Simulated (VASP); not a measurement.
# ZrV2: the relaxed cell at several levels, part 3 of 3

Aim: relax ZrV2 at several levels and hold each cell against experiment. The start is a cell from a database of measured crystal structures.

VASP 6.6.1, plane waves and PAW; the level of theory is named at each step.

Still holding for the runs below: The k-mesh is coarse for a metal.

So far. Step 3 (Relaxation with LDA): It ends at 15.47 Å³/atom, -10.2 % from the start, with -0.05 GPa left. The conventional cell has a = 7.188 Å. The moments are lost on the way, which shrinks a magnet's cell; a magnetic solution may have been missed. Step 4 (Relaxation with PBE): It ends at 16.60 Å³/atom, -3.6 % from the start, with -0.03 GPa left. The conventional cell has a = 7.359 Å. Against its usual tendency, PBE gives a cell smaller than the listed one.

## 5. Relaxation with r2SCAN

This step: r2SCAN, spin-polarised from a ferromagnetic start; plane waves and PAW (Zr_sv, V_sv) (VASP 6.6.1).

r2SCAN adds the kinetic-energy density, costs more than a GGA and is run with LASPH.

The input, INCAR:

```
SYSTEM = ZrV2
PREC = Accurate
ENCUT = 520
EDIFF = 1E-06
NELM = 100
ISMEAR = -1
SIGMA = 0.05
LREAL = .FALSE.
ALGO = Normal
METAGGA = R2SCAN
LASPH = .TRUE.
NBANDS = 55
ISPIN = 2
MAGMOM = 0 0 2 2 2 2
LMAXMIX = 4
LORBIT = 11
LWAVE = .FALSE.
LCHARG = .FALSE.
KPAR = 2
IBRION = 2
NSW = 60
ISIF = 3
EDIFFG = -0.01
```

The input, POSCAR:

```
ZrV2
1.0
    0.0000000000      3.7250000000      3.7250000000
    3.7250000000      0.0000000000      3.7250000000
    3.7250000000      3.7250000000      0.0000000000
Zr V
2 4
Direct
    0.0000000000      0.0000000000      0.0000000000
    0.2500000000      0.2500000000      0.2500000000
    0.6250000000      0.6250000000      0.6250000000
    0.1250000000      0.6250000000      0.6250000000
    0.6250000000      0.6250000000      0.1250000000
    0.6250000000      0.1250000000      0.6250000000
```

The input, KPOINTS:

```
Automatic mesh
0
Gamma
6 6 6
0 0 0
```

Potentials, in the order of the species: Zr_sv and V_sv (PBE family, release 64).

Run with:

```console
$ mpirun -np 2 vasp_std
```

Output:

```text
[banner, memory and clock lines left out]
running    2 mpi-ranks, on    1 nodes
[...]
[... a notice as in an earlier step ...]

 LDA part: xc-table for (None), standard interpolation
 POSCAR, INCAR and KPOINTS ok, starting setup
[...]
entering main loop
       N       E                     dE             d eps       ncg     rms          rms(c)
DAV:   1     0.110722515936E+04    0.11072E+04   -0.44172E+04  3520   0.157E+03
DAV:   2    -0.618952157055E+02   -0.11691E+04   -0.11350E+04  3555   0.535E+02
DAV:   3    -0.128522422333E+03   -0.66627E+02   -0.62986E+02  5344   0.133E+02
DAV:   4    -0.132128007858E+03   -0.36056E+01   -0.35626E+01  5026   0.223E+01
[...]
DAV:  17    -0.101645651509E+03   -0.21702E-04   -0.56894E-05  4367   0.279E-02    0.144E-02
DAV:  18    -0.101645656560E+03   -0.50508E-05   -0.50267E-06  3726   0.103E-02    0.394E-03
DAV:  19    -0.101645656590E+03   -0.30512E-07   -0.11789E-06  2402   0.482E-03
   1 F= -.10164566E+03 E0= -.10161117E+03  d E =-.101646E+03  mag=     3.8461
[...]
DAV:  12    -0.101646172040E+03   -0.65492E-06   -0.82394E-07  2001   0.402E-03
   2 F= -.10164617E+03 E0= -.10161151E+03  d E =-.515450E-03  mag=     3.7822
 trial-energy change:   -0.000515  1 .order   -0.000504   -0.003326    0.002317
 step:   0.5922(harm=  0.5894)  dis= 0.00000  next Energy=  -101.646644 (dE=-0.987E-03)
[...]
N       E                     dE             d eps       ncg     rms          rms(c)
DAV:   1    -0.101664565546E+03   -0.18394E-01   -0.35460E-01  3562   0.437E+00    0.141E+00
DAV:   2    -0.101679621613E+03   -0.15056E-01   -0.23403E-01  4350   0.255E+00    0.142E+00
DAV:   3    -0.101645249691E+03    0.34372E-01   -0.89503E-02  4347   0.132E+00    0.257E-01
DAV:   4    -0.101646549579E+03   -0.12999E-02   -0.73955E-03  4427   0.371E-01    0.156E-01
[...]
DAV:   8    -0.101646643865E+03   -0.74146E-06   -0.14402E-05  4041   0.134E-02    0.723E-03
DAV:   9    -0.101646644920E+03   -0.10550E-05   -0.57493E-06  3184   0.794E-03    0.426E-03
DAV:  10    -0.101646644778E+03    0.14273E-06   -0.42538E-06  3229   0.717E-03
   3 F= -.10164664E+03 E0= -.10161205E+03  d E =-.988187E-03  mag=     3.8091
[...]
reached required accuracy - stopping structural energy minimisation
```

It took 10 min on 2 MPI ranks of Intel Xeon Platinum 8488C (Sapphire Rapids), shared host; peak memory 0.75 GiB.

From OUTCAR (step 5):

```text
  Total        0.0003666      0.0003666      0.0003666      0.0000000      0.0000000      0.0000000
  in kB        0.0057114      0.0057114      0.0057114      0.0000000      0.0000000      0.0000000
  external PRESSURE =       0.0057114 kB  Pullay stress =       0.0000000 kB

 POSITION                                       TOTAL-FORCE (eV/Angst)
 -----------------------------------------------------------------------------------
      0.00000      0.00000      0.00000        -0.000000     -0.000000     -0.000000
      1.85921      1.85921      1.85921         0.000000      0.000000      0.000000
      4.64802      4.64802      4.64802        -0.000000     -0.000000      0.000000
      4.64802      2.78881      2.78881        -0.000000     -0.000000      0.000000
      2.78881      2.78881      4.64802        -0.000000     -0.000000      0.000000
      2.78881      4.64802      2.78881        -0.000000     -0.000000      0.000000
 -----------------------------------------------------------------------------------
    total drift:                                0.000000      0.000000      0.000000

  FREE ENERGIE OF THE ION-ELECTRON SYSTEM (eV)
  ---------------------------------------------------
  free  energy   TOTEN  =      -101.6466447776 eV

  energy  without entropy=     -101.5774609977  energy(sigma->0) =     -101.61205289

 magnetization (x)
# of ion       s       p       d       tot
------------------------------------------
    1       -0.011   0.009  -0.187  -0.189
    2       -0.011   0.009  -0.187  -0.189
    3        0.015   0.050   0.834   0.899
    4        0.015   0.050   0.834   0.899
    5        0.015   0.050   0.834   0.899
    6        0.015   0.050   0.834   0.899
--------------------------------------------------
tot          0.037   0.219   2.961   3.217

[... 2 parts as in an earlier step ...]

[... 2 further parts left out ...]
[key lines of the parts left out:]
E-fermi :   8.9228
```

The magnetic state follows from one typed start and may not be the lowest. SCAN-type functionals tend to overstate the moments of itinerant magnets.

The steps of the relaxation:

| step | energy less that of the first step (eV) | largest force (eV/Å) | pressure (GPa) | volume (Å³) |
| --- | --- | --- | --- | --- |
| 1 | 0.0000 | 0.0000 | -0.58 | 103.37 |
| 2 | -0.0005 | 0.0000 | 0.40 | 102.45 |
| 3 | -0.0010 | 0.0000 | 0.00 | 102.83 |

| conventional cell, symmetrised | before | after | change |
| --- | --- | --- | --- |
| a (Å) | 7.450 | 7.437 | -0.2 % |
| b (Å) | 7.450 | 7.437 | -0.2 % |
| c (Å) | 7.450 | 7.437 | -0.2 % |
| volume (Å³/atom) | 17.23 | 17.14 | -0.5 % |

Final coordinates:

```xyz
6
Lattice="0.0000 3.7184 3.7184 3.7184 0.0000 3.7184 3.7184 3.7184 0.0000" Properties=species:S:1:pos:R:3 pbc="T T T"
Zr    0.0000    0.0000    0.0000
Zr    1.8592    1.8592    1.8592
V     4.6480    4.6480    4.6480
V     4.6480    2.7888    2.7888
V     2.7888    2.7888    4.6480
V     2.7888    4.6480    2.7888
```

It ends at 17.14 Å³/atom, -0.5 % from the start, with 0.00 GPa left. The conventional cell has a = 7.437 Å. The largest moment is 0.90 μB.

## 6. Relaxation with PBEsol + D3(BJ)

This step: PBEsol with D3(BJ), spin-polarised from a ferromagnetic start; plane waves and PAW (Zr_sv, V_sv) (VASP 6.6.1).

A dispersion term adds the long-range attraction that semilocal functionals lack. D3 with Becke-Johnson damping keeps a finite attraction at short range.

Edit INCAR of step 5 so:

```diff
@@ -9,4 +9,4 @@
 ALGO = Normal
-METAGGA = R2SCAN
-LASPH = .TRUE.
+GGA = PS
+IVDW = 12
 NBANDS = 55
@@ -14,2 +14,3 @@
 MAGMOM = 0 0 2 2 2 2
+LASPH = .TRUE.
 LMAXMIX = 4
```

POSCAR is that of step 5.

KPOINTS is that of step 5.

Run with:

```console
$ mpirun -np 2 vasp_std
```

Output:

```text
[banner, memory and clock lines left out]
running    2 mpi-ranks, on    1 nodes
[...]
[... a notice as in an earlier step ...]

 LDA part: xc-table for (Slater+PW92), standard interpolation
 POSCAR, INCAR and KPOINTS ok, starting setup
[...]
entering main loop
       N       E                     dE             d eps       ncg     rms          rms(c)
[... 21 cycles as in an earlier step ...]
   1 F= -.59806532E+02 E0= -.59746829E+02  d E =-.598065E+02  mag=     0.0029
[... from here on, the cycles between the ionic steps are left out ...]
   2 F= -.59567296E+02 E0= -.59529819E+02  d E =0.239236E+00  mag=     0.0000
   3 F= -.60438105E+02 E0= -.60391279E+02  d E =-.631573E+00  mag=    -0.0000
   4 F= -.60438592E+02 E0= -.60392073E+02  d E =-.632060E+00  mag=     0.0000
[...]
reached required accuracy - stopping structural energy minimisation
```

Run time: 4.7 min. Hardware: 2 MPI ranks; peak memory 0.73 GiB.

Parts of OUTCAR (step 6):

```text
 Edisp (eV)   -4.04265

 Edisp (eV)   -4.05457

  Total      -0.03412    -0.03412    -0.03412     0.00000     0.00000     0.00000
  in kB      -0.59686    -0.59686    -0.59686     0.00000     0.00000     0.00000
  external pressure =       -0.60 kB  Pullay stress =        0.00 kB

 POSITION                                       TOTAL-FORCE (eV/Angst)
 -----------------------------------------------------------------------------------
      0.00000      0.00000      0.00000        -0.000000     -0.000000     -0.000000
      1.78891      1.78891      1.78891         0.000000      0.000000      0.000000
      4.47228      4.47228      4.47228         0.000000      0.000000     -0.000000
      4.47228      2.68337      2.68337         0.000000      0.000000     -0.000000
      2.68337      2.68337      4.47228         0.000000      0.000000     -0.000000
      2.68337      4.47228      2.68337         0.000000      0.000000     -0.000000
 -----------------------------------------------------------------------------------
    total drift:                                0.000000      0.000000      0.000000

  FREE ENERGIE OF THE ION-ELECTRON SYSTEM (eV)
  ---------------------------------------------------
  free  energy   TOTEN  =       -60.4385915620 eV

  energy  without entropy=      -60.3455547632  energy(sigma->0) =      -60.39207316

 magnetization (x)
# of ion       s       p       d       tot
------------------------------------------
    1       -0.000   0.000   0.000   0.000
    2       -0.000   0.000   0.000   0.000
    3       -0.000   0.000  -0.000  -0.000
    4       -0.000   0.000  -0.000  -0.000
    5       -0.000   0.000  -0.000  -0.000
    6       -0.000   0.000  -0.000  -0.000
--------------------------------------------------
tot         -0.000   0.000   0.000   0.000

[... 2 parts as in an earlier step ...]

[... 2 further parts left out ...]
[key lines of the parts left out:]
E-fermi :  10.0494
```

Dispersion corrections of this kind ignore metallic screening and tend to overbind metals.

It ends at 15.27 Å³/atom, -11.4 % from the start, with -0.06 GPa left. The conventional cell has a = 7.156 Å. The moments are lost on the way, which shrinks a magnet's cell; a magnetic solution may have been missed. Against plain PBEsol, the dispersion term moves a by -1.4 %.

## 7. The cells as a table

This step: relaxed cells at several levels; plane waves and PAW (VASP 6.6.1).

Derived from the runs above.

Lengths are those of the conventional cell; cost is the wall time of each run, as given at its step, times its ranks, without the set-up around it. Results by level, by row:

| level | volume (Å³/atom) | change from the start (%) | a (Å) | largest site moment (μB) | cost (core minutes) |
| --- | --- | --- | --- | --- | --- |
| PBEsol | 15.94 | -7.5 | 7.26 | 0 | 9.13 |
| LDA | 15.47 | -10.2 | 7.188 | 0 | 8 |
| PBE | 16.6 | -3.6 | 7.359 | 0 | 7.07 |
| r2SCAN | 17.14 | -0.5 | 7.437 | 0.899 | 20.9 |
| PBEsol + D3(BJ) | 15.27 | -11.4 | 7.156 | 0 | 9.37 |

## 8. Summary of results

* volume, PBEsol: 15.94 Å³/atom
* volume, LDA: 15.47 Å³/atom
* volume, PBE: 16.60 Å³/atom
* volume, r2SCAN: 17.14 Å³/atom
* volume, PBEsol + D3(BJ): 15.27 Å³/atom

What this shows: For ZrV2 the levels give volumes between 15.27 Å³/atom (PBEsol + D3(BJ)) and 17.14 Å³/atom (r2SCAN), a spread of 12.3 %, while the cost of the finished runs spans a factor of 3.0. Against the volume of the start, a cell from experiment, r2SCAN comes nearest (-0.5 %) and PBEsol + D3(BJ) lies farthest (-11.4 %); thermal expansion is in that cell alone. Within 2 % of it: r2SCAN. The costs hold the number of ionic steps as well as the price of the functional. SCAN-type functionals tend to overstate the moments of itinerant magnets. PBEsol, LDA, PBE and PBEsol + D3(BJ) ended without moments and the others with them, so the comparison mixes magnetic states. Adding D3(BJ) to PBEsol changes the volume by -4.3 % (a by -1.4 %). Pairwise corrections of the D and TS kind ignore the screening in a metal, so they may overbind here. Within 0.02 Å all end in space group Fd-3m; the runs can't lower the symmetry of the start. The k-sampling is coarse for a metal, so the Fermi level, moments, pressures and the shape of the cell carry errors. Only the typed magnetic starts were tried, so the magnetic ground state may differ and with it the other results. The largest site moment differs between levels, from 0.00 μB (PBEsol) to 0.90 μB (r2SCAN); larger moments and larger volumes go together in magnets, so the two can't be judged apart. Each is a single relaxation on the plane waves of the start cell, so larger changes of volume carry a basis-set error that was not tested here. Zero-point and thermal expansion are not included.

[Lines on the potential files, build, host, timing and source positions are cut from VASP's logs without a mark.]

[Logs are printed without paths, hosts, clocks, repeated set-up lines and the standing remarks that a program may print on its own settings, such as how far it seeks lower states.]

[Hosts, paths, dates, database ids (printed as entryN), source tags and the programs' standing remarks are cut or masked in the printed files.]

[A measured line is paired with the nearest computed mode of its activity, which favours agreement.]

[In band tables of VASP the shares of atoms and orbitals are scaled to a sum of 1 inside the atoms' spheres.]
